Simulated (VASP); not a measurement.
# Cu3Ni2Bi (P6/mmm) in VASP: relaxation of cell and atoms with PBEsol

Aim: the relaxation of cell and atoms of Cu3Ni2Bi with PBEsol.

Everything below comes from runs of VASP 6.6.1. Logs are shortened: lines on timing, memory, paths and dates and some standing lists are left out, and cuts for length are marked.

## Step 1: The cell of the first run

Symmetry: P6/mmm, No. 191, hexagonal system. The conventional cell has a = 4.810 Å, b = 4.810 Å, c = 4.115 Å, α = 90.00°, β = 90.00°, γ = 120.00°. Within 3.2 Å of Cu (site symmetry mmm) lie 4 Cu at 2.40 Å and 4 Ni at 2.48 Å and 4 Bi at 3.16 Å. Bi (site symmetry 6/mmm) has 6 Ni at 2.78 Å and 12 Cu at 3.16 Å within 3.7 Å. Within 3.3 Å of Ni (site symmetry -6m2) lie 6 Cu at 2.48 Å and 3 Ni at 2.78 Å and 3 Bi at 2.78 Å.

## Step 2: Relaxation of cell and atoms, PBEsol

The input, INCAR:

```
SYSTEM = Cu3Ni2Bi
  ALGO = Fast
  EDIFF = 1E-6
  EDIFFG = -0.01
  ENCUT = 600
  GGA = PS
  IBRION = 2
  ISIF = 3
  ISMEAR = 0
  LASPH = .True.
  LCHARG = .False.
  LREAL = .False.
  LWAVE = .False.
  NELM = 80
  NSW = 70
  PREC = Accurate
  SIGMA = 0.05
```

The input, KPOINTS:

```
k-points
0
Gamma
  9 9 8
  0 0 0
```

The input, POSCAR:

```
Cu3Ni2Bi
1.0
    4.8098932512      0.0000000000      0.0000000000
   -2.4049466256      4.1654897450      0.0000000000
    0.0000000000      0.0000000000      4.1147816142
Cu Bi Ni
3 1 2
Direct
    0.5000000000      0.0000000000      0.5000000000
    0.0000000000      0.5000000000      0.5000000000
    0.5000000000      0.5000000000      0.5000000000
    0.0000000000      0.0000000000      0.0000000000
    0.3333333333      0.6666666667      0.0000000000
    0.6666666667      0.3333333333      0.0000000000
```

Potentials or basis: VASP PAW PBE potentials, release 64 (Cu, Bi_d, Ni).

Run with:

```console
cat potpaw_PBE.64/Cu/POTCAR potpaw_PBE.64/Bi_d/POTCAR potpaw_PBE.64/Ni/POTCAR > POTCAR
mpirun -np 1 vasp_std > vasp.out
```

OUTCAR:

```text
SYSTEM = Cu3Ni2Bi
   EDIFF = 1E-6
   EDIFFG = -0.01
   ENCUT = 600
   GGA = PS
   IBRION = 2
   ISIF = 3
   ISMEAR = 0
   LASPH = .True.
   LREAL = .False.
   NELM = 80
   NSW = 70
   PREC = Accurate

 ion  position               nearest neighbor table
   1  0.500  0.000  0.500-   2 2.40   3 2.40   3 2.40   2 2.40   5 2.48   6 2.48   5 2.48   6 2.48
                             4 3.16   4 3.16   4 3.16   4 3.16
   2  0.000  0.500  0.500-   1 2.40   1 2.40   3 2.40   3 2.40   5 2.48   6 2.48   5 2.48   6 2.48
                             4 3.16   4 3.16   4 3.16   4 3.16
   3  0.500  0.500  0.500-   1 2.40   1 2.40   2 2.40   2 2.40   5 2.48   6 2.48   5 2.48   6 2.48
                             4 3.16   4 3.16   4 3.16   4 3.16
   4  0.000  0.000  0.000-   5 2.78   6 2.78   5 2.78   6 2.78   6 2.78   5 2.78   2 3.16   3 3.16
                             2 3.16   2 3.16   2 3.16   3 3.16   3 3.16   3 3.16   1 3.16   1 3.16
   5  0.333  0.667  0.000-   1 2.48   1 2.48   2 2.48   2 2.48   3 2.48   3 2.48   6 2.78   4 2.78
                             6 2.78   4 2.78   4 2.78   6 2.78
   6  0.667  0.333  0.000-   1 2.48   1 2.48   2 2.48   2 2.48   3 2.48   3 2.48   5 2.78   5 2.78
                             4 2.78   4 2.78   4 2.78   5 2.78

  LATTYP: Found a hexagonal cell.
 ALAT       =     4.8098932512
 C/A-ratio  =     0.8554829389

  Lattice vectors:

 A1 = (   4.8098932512,   0.0000000000,   0.0000000000)
 A2 = (  -2.4049466256,   4.1654897450,   0.0000000000)
 A3 = (   0.0000000000,   0.0000000000,   4.1147816142)

Analysis of symmetry for initial positions (statically):
=====================================================================
 Subroutine PRICEL returns:
 Original cell was already a primitive cell.

 Routine SETGRP: Setting up the symmetry group for a
 hexagonal supercell.

 Subroutine GETGRP returns: Found 24 space group operations
 (whereof 24 operations were pure point group operations)
 out of a pool of 24 trial point group operations.

The static configuration has the point symmetry D_6h.

Analysis of symmetry for dynamics (positions and initial velocities):
=====================================================================
 Subroutine PRICEL returns:
 Original cell was already a primitive cell.

 Routine SETGRP: Setting up the symmetry group for a
 hexagonal supercell.

 Subroutine GETGRP returns: Found 24 space group operations
 (whereof 24 operations were pure point group operations)
 out of a pool of 24 trial point group operations.

The dynamic configuration has the point symmetry D_6h.

 Subroutine INISYM returns: Found 24 space group operations
 (whereof 24 operations are pure point group operations),
 and found     1 'primitive' translations

----------------------------------------------------------------------------------------

                                     Primitive cell

  volume of cell :      82.4420

  direct lattice vectors                    reciprocal lattice vectors
     4.809893251  0.000000000  0.000000000     0.207904822  0.120033905  0.000000000
    -2.404946626  4.165489745  0.000000000     0.000000000  0.240067810  0.000000000
     0.000000000  0.000000000  4.114781614     0.000000000  0.000000000  0.243026263

  length of vectors
     4.809893251  4.809893251  4.114781614     0.240067810  0.240067810  0.243026263

  position of ions in fractional coordinates (direct lattice)
     0.500000000  0.000000000  0.500000000
     0.000000000  0.500000000  0.500000000
     0.500000000  0.500000000  0.500000000
     0.000000000  0.000000000  0.000000000
     0.333333333  0.666666667  0.000000000
     0.666666667  0.333333333  0.000000000

  ion indices of the primitive-cell ions
   primitive index   ion index
                 1           1
                 2           2
                 3           3
                 4           4
                 5           5
                 6           6

----------------------------------------------------------------------------------------

 KPOINTS: k-points

Automatic generation of k-mesh.
 Grid dimensions read from file:
 generate k-points for:    9    9    8

 Generating k-lattice:

  Cartesian coordinates                     Fractional coordinates (reciprocal lattice)
     0.023100536  0.013337101  0.000000000     0.111111111  0.000000000  0.000000000
     0.000000000  0.026674201  0.000000000     0.000000000  0.111111111  0.000000000
     0.000000000  0.000000000  0.030378283     0.000000000  0.000000000  0.125000000

  Length of vectors
     0.026674201  0.026674201  0.030378283

  Shift w.r.t. Gamma in fractional coordinates (k-lattice)
     0.000000000  0.000000000  0.000000000

 Subroutine IBZKPT returns following result:
 ===========================================

 Found     60 irreducible k-points:

 Following reciprocal coordinates:
            Coordinates               Weight
  0.000000  0.000000  0.000000      1.000000
  0.111111  0.000000  0.000000      6.000000
  0.222222  0.000000  0.000000      6.000000
  0.333333  0.000000  0.000000      6.000000
  0.444444  0.000000  0.000000      6.000000
  0.111111  0.111111  0.000000      6.000000
[... 16 lines left out ...]
  0.333333  0.222222  0.125000     24.000000
  0.333333  0.333333  0.125000      4.000000
 [... further k-points ...]
   k-points           NKPTS =     60   k-points in BZ     NKDIM =     60   number of bands    NBANDS=     40
   number of dos      NEDOS =    301   number of ions     NIONS =      6
   total plane-waves  NPLWV =  57600
   dimension x,y,z NGX =    40 NGY =   40 NGZ =   36
   dimension x,y,z NGXF=    80 NGYF=   80 NGZF=   72
   ions per type =               3   1   2
   NGX,Y,Z   is equivalent  to a cutoff of  13.83, 13.83, 14.54 a.u.
   NGXF,Y,Z  is equivalent  to a cutoff of  27.65, 27.65, 29.09 a.u.
 SYSTEM =  Cu3Ni2Bi
   PREC   = accura    normal or accurate (medium, high low for compatibility)
   ISTART =      0    job   : 0-new  1-cont  2-samecut
   ICHARG =      2    charge: 1-file 2-atom 10-const
   ISPIN  =      1    spin polarized calculation?
   LNONCOLLINEAR =      F non collinear calculations
   LSORBIT =      F    spin-orbit coupling
   LASPH  =      T    aspherical Exc in radial PAW
   ENCUT  =  600.0 eV  44.10 Ry    6.64 a.u.   9.61  9.61  8.22*2*pi/ulx,y,z
   NELM   =     80;   NELMIN=  2; NELMDL= -5     # of ELM steps
   EDIFF  = 0.1E-05   stopping-criterion for ELM
   LREAL  =      F    real-space projection
   EDIFFG = -.1E-01   stopping-criterion for IOM
   NSW    =     70    number of steps for IOM
   IBRION =      2    ionic relax: 0-MD 1-quasi-New 2-CG
   NFREE  =      1    steps in history (QN), initial steepest desc. (CG)
   ISIF   =      3    stress and relaxation
   ISYM   =      2    0-nonsym 1-usesym 2-fastsym
   POTIM  = 0.5000    time-step for ionic-motion
   TEBEG  =    0.0;   TEEND  =   0.0 temperature during run
   PSTRESS=    0.0 pullay stress
   NELECT =      68.0000    total number of electrons
   NUPDOWN=      -1.0000    fix difference up-down
   EMIN   =  10.00;   EMAX   =-10.00  energy-range for DOS
   EFERMI =   0.00;   METHOD = LEGACY
   ISMEAR =     0;   SIGMA  =   0.05  broadening in eV -4-tet -1-fermi 0-gaus
   EFERMI_NEDOS =   21; number of points for ismear=-14 and -15
   IALGO  =     68    algorithm
   IMIX   =      4    mixing-type and parameters
     AMIX     =   0.40;   BMIX     =  1.00
     AMIX_MAG =   1.60;   BMIX_MAG =  1.00
  volume/ion in A,a.u.               =      13.74        92.72
  Fermi-wavevector in a.u.,A,eV,Ry     =   1.535306  2.901308 32.071183  2.357165
  Thomas-Fermi vector in A             =   2.642113
   LORBIT       =      0    0 simple, 1 ext, 2 COOP (PROOUT), +10 PAW based schemes
   GGA     = PS    functional components
   LHFCALC =     F    Hartree Fock is set to
   AEXX    =    0.0000 exact exchange contribution
   IVDW    =     0    specifies the selected vdW correction
   LEPSILON=     F    determine dielectric tensor
   LRPA    =     F    only Hartree local field effects (RPA)
 conjugate gradient relaxation of ions
 non-spin polarized calculation
 RMM-DIIS sequential band-by-band and
 Gauss-broadening in eV      SIGMA  =   0.05
  energy-cutoff  :      600.00
  volume of cell :       82.44
 maximum number of plane-waves:      2777
 NGX is ok and might be reduce to    40
   NGX = 19   NGY = 19   NGZ = 17

--------------------------------------- Ionic step        1  -------------------------------------------

 number of electron      68.0000026 magnetization

 Free energy of the ion-electron system (eV)
  ---------------------------------------------------
  ext. energy  EPLUGINS =         0.00000000
  ---------------------------------------------------
  free energy    TOTEN  =       -28.79149877 eV

  energy without entropy =      -28.78793958  energy(sigma->0) =      -28.78971917

------------------------ aborting loop because EDIFF is reached ----------------------------------------

  FORCE on cell =-STRESS in cart. coord.  units (eV):
  Direction    XX          YY          ZZ          XY          YZ          ZX
  --------------------------------------------------------------------------------------
  -------------------------------------------------------------------------------------
  Total       -0.0505226     -0.0505226      0.4180922      0.0000000      0.0000000      0.0000000
  in kB       -0.9818560     -0.9818560      8.1252057      0.0000000      0.0000000      0.0000000
  external PRESSURE =       2.0538312 kB  Pullay stress =       0.0000000 kB
[... 145 lines left out ...]
  energy  without entropy=      -28.7888634945  energy(sigma->0) =      -28.79067359

--------------------------------------- Ionic step        5  -------------------------------------------

 number of electron      68.0000034 magnetization

 Free energy of the ion-electron system (eV)
  ---------------------------------------------------
  ext. energy  EPLUGINS =         0.00000000
  ---------------------------------------------------
  free energy    TOTEN  =       -28.79253291 eV

  energy without entropy =      -28.78890915  energy(sigma->0) =      -28.79072103

 E-fermi :   8.7186     XC(G=0): -12.5674

 val. band max:        8.7067059373   @ k =   0.2222   0.2222   0.3750
 cond. band min:       8.7338044968   @ k =   0.2222   0.0000   0.2500
 fundamental gap:      0.0270985595
 Fermi energy:         8.7186266806

 k-point     1 :       0.0000    0.0000    0.0000
  band No.  band energies     occupation
      1     -14.1912      2.00000
      2     -14.1269      2.00000
      3     -14.1269      2.00000
      4     -14.0802      2.00000
      5     -14.0802      2.00000
      6      -3.7678      2.00000
[... 1021 lines left out ...]
     39      12.8358      0.00000
     40      13.9348      0.00000

 [... further k-points ...]

------------------------ aborting loop because EDIFF is reached ----------------------------------------

  FORCE on cell =-STRESS in cart. coord.  units (eV):
  Direction    XX          YY          ZZ          XY          YZ          ZX
  --------------------------------------------------------------------------------------
  -------------------------------------------------------------------------------------
  Total        0.0408278      0.0408278      0.0405191      0.0000000      0.0000000     -0.0000000
  in kB        0.7922974      0.7922974      0.7863066      0.0000000      0.0000000     -0.0000000
  external PRESSURE =       0.7903004 kB  Pullay stress =       0.0000000 kB
[... 21 lines left out ...]
  FREE ENERGIE OF THE ION-ELECTRON SYSTEM (eV)
  ---------------------------------------------------
  free  energy   TOTEN  =       -28.7925329094 eV

  energy  without entropy=      -28.7889091517  energy(sigma->0) =      -28.79072103

 reached required accuracy - stopping structural energy minimisation
```

Run time: 9.9 min. Hardware: 1 thread of Intel Xeon 6975P-C (Granite Rapids), shared host; peak memory 0.39 GiB.

Results:

- Free energy: -28.7925 eV
- Relaxed volume: 13.76 Å³/atom
- Relaxed cell: a = 4.802 Å, b = 4.802 Å, c = 4.134 Å, α = 90.00°, β = 90.00°, γ = 120.00°
- Space group after relaxing (to 0.1 Å): P6/mmm (No. 191)
- Energy gained by relaxing: 0.2 meV/atom
- Ionic steps: 5
- Pressure after relaxing: 0.1 GPa
- Band gap on the k mesh: zero (bands 34 and 35 overlap by 1.83 eV)

Step by step:
```
step  energy change (eV)  largest force (eV/Å)  pressure (GPa)  volume (Å³)
   1              0.0000                0.0000            0.21        82.44
   2             -0.0008                0.0000           -0.18        82.65
   3             -0.0009                0.0000           -0.28        82.69
   4             -0.0010                0.0000            0.15        82.49
   5             -0.0010                0.0000            0.08        82.56
```

Final structure:
```
CELL_PARAMETERS angstrom
4.80223 0.00000 0.00000
-2.40112 4.15885 0.00000
0.00000 0.00000 4.13392
ATOMIC_POSITIONS crystal
Cu 0.50000 0.00000 0.50000
Cu 0.00000 0.50000 0.50000
Cu 0.50000 0.50000 0.50000
Bi 0.00000 0.00000 0.00000
Ni 0.33333 0.66667 0.00000
Ni 0.66667 0.33333 0.00000
```

Levels at points of the mesh, in eV from the Fermi level:
```csv
k point,band 32,band 33,band 34,band 35,band 36,band 37
"(0.00, 0.00, 0.00)",-0.47,-0.47,0.70,0.70,1.15,2.35
"(0.00, 0.00, 0.50)",-0.68,-0.46,0.34,2.07,2.07,2.34
```

Caveat: the PAW data sets were made with another functional, which shifts forces and pressure a little; spin-orbit coupling is left out, which moves the levels of the heavy elements. Spin polarisation is off, so any magnetic state and its effect on volume and gap are missing.

The gap in the log of VASP goes by the Fermi energy; the results here count the filled bands.